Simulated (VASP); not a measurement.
TiOs, 2 atoms in the cell. It takes space group Pm-3m (No. 221, cubic). Conventional cell: a = 3.081 Å, b = 3.081 Å, c = 3.081 Å, α = 90.00°, β = 90.00°, γ = 90.00°. Around Ti (site symmetry m-3m) lie 8 Os at 2.67 Å. Around Os (site symmetry m-3m) lie 8 Ti at 2.67 Å. 

* Program: VASP 6.6.1
* Task: single point
* Functional: PBE
* Potentials or basis: VASP PAW PBE potentials, release 64 (Ti_sv, Os)
* Cutoff: 520 eV
* k mesh: 11 × 11 × 11
* Occupations: fermi-dirac, width 0.1 eV
* Spin: no spin polarisation
* Dipole correction: no
* Further INCAR settings: ALGO = Normal; EDIFF = 1e-07; NBANDS = 17

Potentials or basis: VASP PAW PBE potentials, release 64 (Ti_sv, Os).

Run with:

```bash
$ cat potpaw_PBE.64/Ti_sv/POTCAR potpaw_PBE.64/Os/POTCAR > POTCAR
$ mpirun -np 1 vasp_std > vasp.out
```

Hardware: 1 thread of Intel(R) Xeon(R) Platinum 8375C CPU @ 2.90GHz (Ice Lake), on a shared host.

Estimate the wall time of this run.

Run time: 16 s on 1 thread of Intel(R) Xeon(R) Platinum 8375C CPU @ 2.90GHz (Ice Lake) (shared host), peak memory 0.16 GiB. Counts: scf iterations 15, k points 56.
